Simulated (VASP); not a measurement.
# B8Rh15 (a cell with a defect) in VASP: notebook

The runs below take B8Rh15 (a cell with a defect) through single point, with PBE.

Program: VASP 6.6.1. These are calculated values, not measurements. Logs are shortened: lines on timing, memory, paths and dates and some standing lists are left out, and cuts for length are marked.

## Step 1: The crystal as given

The cell holds a defect, 23 atoms: a = 5.419 Å, b = 7.958 Å, c = 7.438 Å, α = 90.00°, β = 90.00°, γ = 90.00°.

## Step 2: Single point, PBE

INCAR

```
ALGO = Fast
EDIFF = 1E-6
ENCUT = 520
GGA = PE
ISIF = 2
ISMEAR = 1
LASPH = True
LCHARG = False
LREAL = Auto
LWAVE = False
NBANDS = 142
NELM = 100
PREC = Accurate
SIGMA = 0.15
```

KPOINTS

```
k-points
0
Gamma
  3 2 2
```

POSCAR

```
B8Rh15
1.0
    5.4188340000      0.0000000000      0.0000000000
    0.0000000000      7.9582880000      0.0000000000
    0.0000000000      0.0000000000      7.4383990000
Rh B
15 8
Direct
    0.1066295812      0.1254561283      0.6256715995
    0.4010785346      0.3737939617      0.1106484070
    0.6195078129      0.1254671859      0.8824636861
    0.8939622435      0.3638095279      0.3730293306
   -0.0063818157      0.1254635419      0.1230291626
    0.5073855372      0.3674681037      0.6310946751
    0.4747002768      0.1254708299      0.3677451290
    1.0224697786      0.3868889892      0.8705207935
    0.5074110039      0.8834577236      0.6310863400
    0.4010982806      0.8771319912      0.1106719336
    0.6066482199      0.6254650498      0.8975471738
    0.8939565228      0.8871160481      0.3730252975
   -0.0077642164      0.6254602749      0.1483869042
    0.4647237764      0.6254601492      0.3671877510
    1.0224902627      0.8640347019      0.8705296664
    0.7198290259      0.1254688194      0.5975890780
    0.7896981159      0.3795190624      0.0936153062
    0.2301500655      0.1254778666      0.8998125806
    0.2864501847      0.3702442033      0.3903715033
    0.5837198556      0.6254621597      0.6241043268
    0.7897180464      0.8713994769      0.0936255234
    0.2323363292      0.6254596466      0.9394565954
    0.2864455711      0.8806963256      0.3903877703
```

Potentials or basis: VASP PAW PBE potentials, release 64 (Rh_pv, B).

The run is started by

```bash
> cat potpaw_PBE.64/Rh_pv/POTCAR potpaw_PBE.64/B/POTCAR > POTCAR
> mpirun -np 1 vasp_std > vasp.out
```

OUTCAR:

```text
EDIFF = 1E-6
   ENCUT = 520
   GGA = PE
   ISIF = 2
   ISMEAR = 1
   LASPH = True
   LREAL = Auto
   NELM = 100
   PREC = Accurate

 ion  position               nearest neighbor table
   1  0.107  0.125  0.626-  16 2.11  18 2.15   7 2.77  15 2.80   8 2.80   6 2.90   9 2.90  12 2.91
                             4 2.91   3 3.26
   2  0.401  0.374  0.111-  17 2.11  19 2.17  22 2.54  18 2.69   8 2.72   7 2.78  11 2.79  14 2.79
                             3 2.86   5 2.96  13 3.00   4 3.31
   3  0.620  0.125  0.882-  18 2.11  16 2.19   5 2.70  17 2.72  21 2.72   6 2.75   9 2.75   2 2.86
                            10 2.86   8 3.02  15 3.02   1 3.26
   4  0.894  0.364  0.373-  19 2.13  17 2.16  16 2.70   5 2.71  13 2.72   6 2.84   1 2.91   7 2.96
                            14 3.12   2 3.31
   5  0.994  0.125  0.123-  18 2.10  17 2.31  21 2.31   3 2.70  12 2.71   4 2.71  15 2.81   8 2.81
                             2 2.96  10 2.96   7 3.18   7 3.35
   6  0.507  0.367  0.631-  20 2.10  19 2.15  16 2.26   3 2.75   7 2.75   4 2.84  14 2.85   1 2.90
                            11 2.90   8 3.18   8 3.31
   7  0.475  0.125  0.368-  16 2.17  19 2.21  23 2.21   6 2.75   9 2.75   1 2.77  10 2.78   2 2.78
                             4 2.96  12 2.96   5 3.18   5 3.35
   8  0.022  0.387  0.871-  17 2.09  22 2.27  18 2.38   2 2.72   1 2.80   5 2.81  13 2.81  11 2.95
                             3 3.02   6 3.18   6 3.31
   9  0.507  0.883  0.631-  20 2.10  23 2.15  16 2.26   3 2.75   7 2.75  12 2.84  14 2.85   1 2.90
                            11 2.90  15 3.18  15 3.31
  10  0.401  0.877  0.111-  21 2.11  23 2.17  22 2.54  18 2.69  15 2.72   7 2.78  11 2.79  14 2.79
                             3 2.86   5 2.96  13 3.00  12 3.31
  11  0.607  0.625  0.898-  20 2.04  22 2.05  17 2.63  21 2.63   2 2.79  10 2.79  13 2.80   9 2.90
                             6 2.90   8 2.95  15 2.95
  12  0.894  0.887  0.373-  23 2.13  21 2.16  16 2.70   5 2.71  13 2.72   9 2.84   1 2.91   7 2.96
                            14 3.12  10 3.31
  13  0.992  0.625  0.148-  22 2.03  21 2.28  17 2.28   4 2.72  12 2.72  11 2.80  15 2.81   8 2.81
                             2 3.00  10 3.00  14 3.03  14 3.29
  14  0.465  0.625  0.367-  20 2.02  19 2.26  23 2.26  10 2.79   2 2.79   6 2.85   9 2.85  13 3.03
                             4 3.12  12 3.12  13 3.29
  15  0.022  0.864  0.871-  21 2.09  22 2.27  18 2.38  10 2.72   1 2.80   5 2.81  13 2.81  11 2.95
                             3 3.02   9 3.18   9 3.31
  16  0.720  0.125  0.598-   1 2.11   7 2.17   3 2.19   6 2.26   9 2.26   4 2.70  12 2.70
  17  0.790  0.380  0.094-   8 2.09   2 2.11   4 2.16  13 2.28   5 2.31  11 2.63   3 2.72
  18  0.230  0.125  0.900-   5 2.10   3 2.11   1 2.15   8 2.38  15 2.38   2 2.69  10 2.69
  19  0.286  0.370  0.390-   4 2.13   6 2.15   2 2.17   7 2.21  14 2.26
  20  0.584  0.625  0.624-  14 2.02  11 2.04   9 2.10   6 2.10
  21  0.790  0.871  0.094-  15 2.09  10 2.11  12 2.16  13 2.28   5 2.31  11 2.63   3 2.72
  22  0.232  0.625  0.939-  13 2.03  11 2.05  15 2.27   8 2.27   2 2.54  10 2.54
  23  0.286  0.881  0.390-  12 2.13   9 2.15  10 2.17   7 2.21  14 2.26

  LATTYP: Found a simple orthorhombic cell.
 ALAT       =     5.4188340000
 B/A-ratio  =     1.3726936459
 C/A-ratio  =     1.4686347653

  Lattice vectors:

 A1 = (  -5.4188340000,   0.0000000000,   0.0000000000)
[... 176 lines left out ...]
  Fermi-wavevector in a.u.,A,eV,Ry     =   1.504549  2.843185 30.799062  2.263667
  Thomas-Fermi vector in A             =   2.615514
   LORBIT       =      0    0 simple, 1 ext, 2 COOP (PROOUT), +10 PAW based schemes
   GGA     = PE    functional components
   LHFCALC =     F    Hartree Fock is set to
   AEXX    =    0.0000 exact exchange contribution
   IVDW    =     0    specifies the selected vdW correction
   LEPSILON=     F    determine dielectric tensor
   LRPA    =     F    only Hartree local field effects (RPA)
 non-spin polarized calculation
 RMM-DIIS sequential band-by-band and
 Methfessel and Paxton  Order N= 1 SIGMA  =   0.15
  energy-cutoff  :      520.00
  volume of cell :      320.78
 maximum number of plane-waves:      8672
   NGX = 21   NGY = 29   NGZ = 27

 number of electron     248.9999970 magnetization

 Free energy of the ion-electron system (eV)
  ---------------------------------------------------
  ext. energy  EPLUGINS =         0.00000000
  ---------------------------------------------------
  free energy    TOTEN  =      -163.09322955 eV

  energy without entropy =     -163.08694883  energy(sigma->0) =     -163.09113598

 E-fermi :   7.6847     XC(G=0): -12.2506

 val. band max:        7.6820462214   @ k =   0.0000   0.0000   0.5000
 cond. band min:       7.6869834919   @ k =   0.0000   0.5000   0.0000
 fundamental gap:      0.0049372705
 Fermi energy:         7.6847412683

 k-point     1 :       0.0000    0.0000    0.0000
  band No.  band energies     occupation
      1     -38.6959      2.00000
      2     -38.6875      2.00000
      3     -38.6669      2.00000
      4     -38.6465      2.00000
      5     -38.6354      2.00000
      6     -38.6325      2.00000
[... 1101 lines left out ...]
    135       9.8333     -0.00000
    136       9.8585     -0.00000
 [bands above 136 left out]

------------------------ aborting loop because EDIFF is reached ----------------------------------------

  FORCE on cell =-STRESS in cart. coord.  units (eV):
  Direction    XX          YY          ZZ          XY          YZ          ZX
  --------------------------------------------------------------------------------------
  -------------------------------------------------------------------------------------
  Total      -38.9599504    -34.2402002    -31.2946545      0.0014768     -0.0003936     -2.1111949
  in kB     -194.5915640   -171.0180334   -156.3060452      0.0073760     -0.0019659    -10.5446931
  external PRESSURE =    -173.9718808 kB  Pullay stress =       0.0000000 kB

 VOLUME and BASIS-vectors are now :
 -----------------------------------------------------------------------------
  energy-cutoff  :      520.00
  volume of cell :      320.78
      direct lattice vectors                 reciprocal lattice vectors
     5.418834000  0.000000000  0.000000000     0.184541545  0.000000000  0.000000000
     0.000000000  7.958288000  0.000000000     0.000000000  0.125655166  0.000000000
     0.000000000  0.000000000  7.438399000     0.000000000  0.000000000  0.134437532

 POSITION                                       TOTAL-FORCE (eV/Angst)
 -----------------------------------------------------------------------------------
      0.57781      0.99842      4.65400        -0.030213      0.001010      0.012198
      2.17338      2.97476      0.82305        -0.007871     -0.006219      0.003572
      3.35701      0.99850      6.56412        -0.004085     -0.000912      0.021928
      4.84423      2.89530      2.77474         0.005207     -0.020404     -0.006721
      5.38425      0.99847      0.91514        -0.009945      0.000747      0.010525
      2.74944      2.92442      4.69433         0.004419      0.003082      0.006478
[... 15 lines left out ...]
      1.25899      4.97759      6.98805         0.010480      0.000495     -0.008085
      1.55220      7.00883      2.90386        -0.006779      0.002389      0.007666
 -----------------------------------------------------------------------------------
    total drift:                               -0.007189      0.000195     -0.000093

  FREE ENERGIE OF THE ION-ELECTRON SYSTEM (eV)
  ---------------------------------------------------
  free  energy   TOTEN  =      -163.0932295504 eV

  energy  without entropy=     -163.0869488269  energy(sigma->0) =     -163.09113598
```

OSZICAR:

```text
N       E                     dE             d eps       ncg     rms          rms(c)
DAV:   1     0.318674164297E+04    0.31867E+04   -0.14970E+05  2408   0.190E+03
DAV:   2     0.264282974318E+01   -0.31841E+04   -0.31077E+04  2376   0.593E+02
DAV:   3    -0.171808197128E+03   -0.17445E+03   -0.16526E+03  2996   0.127E+02
[... 12 lines left out ...]
RMM:  16    -0.163093211123E+03    0.98953E-04   -0.69956E-04  2685   0.688E-02    0.376E-02
RMM:  17    -0.163093232194E+03   -0.21071E-04   -0.27531E-04  2981   0.372E-02    0.305E-02
RMM:  18    -0.163093227689E+03    0.45047E-05   -0.74521E-05  2810   0.222E-02    0.115E-02
RMM:  19    -0.163093229257E+03   -0.15680E-05   -0.22987E-05  2714   0.116E-02    0.728E-03
RMM:  20    -0.163093229550E+03   -0.29350E-06   -0.64717E-06  2191   0.615E-03
   1 F= -.16309323E+03 E0= -.16309114E+03  d E =-.628072E-02
```

stdout:

```text
POSCAR found type information on POSCAR RhB
 POSCAR found :  2 types and      23 ions
 scaLAPACK will be used
 LDA part: xc-table for (Slater+PW92), standard interpolation
 POSCAR, INCAR and KPOINTS ok, starting setup
 FFT: planning ... GRIDC
 FFT: planning ... GRID_SOFT
 FFT: planning ... GRID
 WAVECAR not read
 entering main loop
```

Run time: 11 min. Hardware: 1 thread of Intel Xeon Platinum 8259CL at 2.50GHz (Skylake/Cascade Lake), shared host; peak memory 0.49 GiB.

What came out:

- Free energy: -163.0932 eV
- Pressure: -17.4 GPa
- Largest force: 0.038 eV/Å
- Band gap on the k mesh: none (metal or under the smearing width)

Forces on the atoms (eV/Å):
```
Rh  -0.030  0.001  0.012
Rh  -0.008 -0.006  0.004
Rh  -0.004 -0.001  0.022
Rh   0.005 -0.020 -0.007
Rh  -0.010  0.001  0.011
Rh   0.004  0.003  0.006
Rh  -0.004 -0.001 -0.019
Rh   0.004 -0.008 -0.011
Rh   0.005 -0.002  0.006
Rh  -0.008  0.006  0.003
Rh   0.036  0.001  0.014
Rh   0.006  0.020 -0.006
Rh  -0.023  0.000  0.003
Rh  -0.002 -0.001 -0.029
Rh   0.003  0.007 -0.011
B    0.016  0.001 -0.004
B   -0.007  0.002  0.004
B    0.012  0.000 -0.013
B   -0.006 -0.003  0.008
B    0.016  0.000  0.004
B   -0.007 -0.002  0.003
B    0.010  0.000 -0.008
B   -0.007  0.002  0.008
```

Levels at points of the mesh, in eV from the Fermi level:
| k point | band 121 | band 122 | band 123 | band 124 | band 125 | band 126 | band 127 | band 128 |
| --- | --- | --- | --- | --- | --- | --- | --- | --- |
| (0.00, 0.00, 0.00) | -0.41 | -0.35 | -0.23 | -0.07 | -0.03 | 0.06 | 0.45 | 0.56 |
| (0.00, 0.50, 0.00) | -0.34 | -0.31 | -0.24 | -0.08 | 0.00 | 0.13 | 0.23 | 0.40 |
| (0.00, 0.00, 0.50) | -0.41 | -0.21 | -0.20 | -0.03 | 0.00 | 0.22 | 0.25 | 0.30 |
| (0.00, 0.50, 0.50) | -0.43 | -0.40 | -0.36 | -0.26 | 0.41 | 0.42 | 0.53 | 0.89 |

Caveat: the k mesh is coarse (spacing up to 0.42 Å⁻¹), so the values aren't converged; so large a pressure means that the cell lies far from this level's equilibrium, or that cutoff or potentials fall short.

## Step 3: Single point, PBE

INCAR

```
SYSTEM = B8Rh15
PREC = Accurate
ENCUT = 520
EDIFF = 1E-6
ISMEAR = 1
SIGMA = 0.15
LREAL = Auto
LASPH = .TRUE.
NELM = 100
ALGO = Fast
ISIF = 2
LWAVE = .FALSE.
LCHARG = .FALSE.
GGA = PE
NBANDS = 142
```

KPOINTS

```
regular mesh
0
G
  3 2 2
  0 0 0
```

POSCAR

```
B8Rh15
1.0
    5.4188340000      0.0000000000      0.0000000000
    0.0000000000      7.9582880000      0.0000000000
    0.0000000000      0.0000000000      7.4383990000
Rh B
15 8
Direct
    0.1024912370      0.1036996902      0.6368008761
    0.4485594133      0.3266272847      0.0873947472
    0.5958829888      0.0891497015      0.8324119209
    0.9301648657      0.3543365106      0.3871870815
   -0.0536028600      0.1219558779      0.1231969406
    0.4988191187      0.3877435700      0.6249731965
    0.4611340742      0.1286516648      0.3893511225
    1.0394400345      0.3970502198      0.8699919163
    0.2722812694      0.7368731818      0.6050691822
    0.3984301789      0.8816890015      0.1402616343
    0.6122658491      0.6367531560      0.8859473658
    0.8333676581      0.8729180196      0.4134915323
    0.0172371030      0.6271347556      0.1573111364
    0.5356338651      0.5951241021      0.3113550376
    1.0313550849      0.8676773195      0.8925399135
    0.7387338309      0.1744739572      0.5847933137
    0.8173972482      0.3972335507      0.1054562951
    0.2154306628      0.1337209711      0.9136462026
    0.3115306725      0.3796880686      0.3668227531
    0.6226592289      0.6401839190      0.5867910554
    0.7903862713      0.8564120826      0.1236638422
    0.2313099091      0.6331793974      0.9137963694
    0.2186040392      0.9148370856      0.4011840451
```

Potentials or basis: VASP PAW PBE potentials, release 64 (Rh_pv, B).

The run is started by

```bash
> cat potpaw_PBE.64/Rh_pv/POTCAR potpaw_PBE.64/B/POTCAR > POTCAR
> mpirun -np 1 vasp_std > vasp.out
```

Wall time 4.9 min (1 thread of Intel Xeon 6975P-C (Granite Rapids), shared host); peak memory 0.49 GiB.

Results (log left out):

| Property | Result |
| --- | --- |
| Free energy | -161.9910 eV |
| Pressure | -18.8 GPa |
| Largest force | 0.040 eV/Å |
| Band gap on the k mesh | none (metal or under the smearing width) |

Forces in eV/Å, atoms in the order of the input:
```
Rh  -0.005  0.002  0.003
Rh  -0.037  0.001 -0.011
Rh   0.007  0.002  0.007
Rh  -0.016  0.003  0.003
Rh   0.002  0.002  0.020
Rh   0.012  0.008  0.015
Rh  -0.003  0.001  0.004
Rh   0.016 -0.002 -0.024
Rh  -0.027  0.004 -0.003
Rh   0.004  0.004  0.004
Rh  -0.007  0.009 -0.004
Rh  -0.021 -0.016  0.014
Rh   0.005 -0.019 -0.006
Rh  -0.007 -0.002 -0.012
Rh  -0.008 -0.001 -0.009
B    0.007  0.011 -0.013
B    0.009  0.007  0.012
B    0.009 -0.001  0.008
B    0.015  0.004  0.001
B    0.037  0.012 -0.011
B    0.002 -0.013  0.000
B   -0.005 -0.014  0.007
B    0.011 -0.002 -0.005
```

Stress tensor (GPa, compression positive):
```
-20.04  -0.57  -0.42
 -0.57 -17.54   1.73
 -0.42   1.73 -18.70
```

Levels at points of the mesh, in eV from the Fermi level:
```
           k point  band 122  band 123  band 124  band 125  band 126  band 127
(0.00, 0.00, 0.00)     -0.29     -0.24     -0.03      0.13      0.23      0.36
(0.00, 0.50, 0.00)     -0.21     -0.17     -0.13      0.10      0.13      0.18
(0.00, 0.00, 0.50)     -0.19     -0.16     -0.01      0.17      0.26      0.29
(0.00, 0.50, 0.50)     -0.27     -0.15     -0.05      0.13      0.36      0.53
```

Caveat: the k mesh is coarse (spacing up to 0.42 Å⁻¹), so the values aren't converged; so large a pressure means that the cell lies far from this level's equilibrium, or that cutoff or potentials fall short.

(Continued in part 2 of 2.)
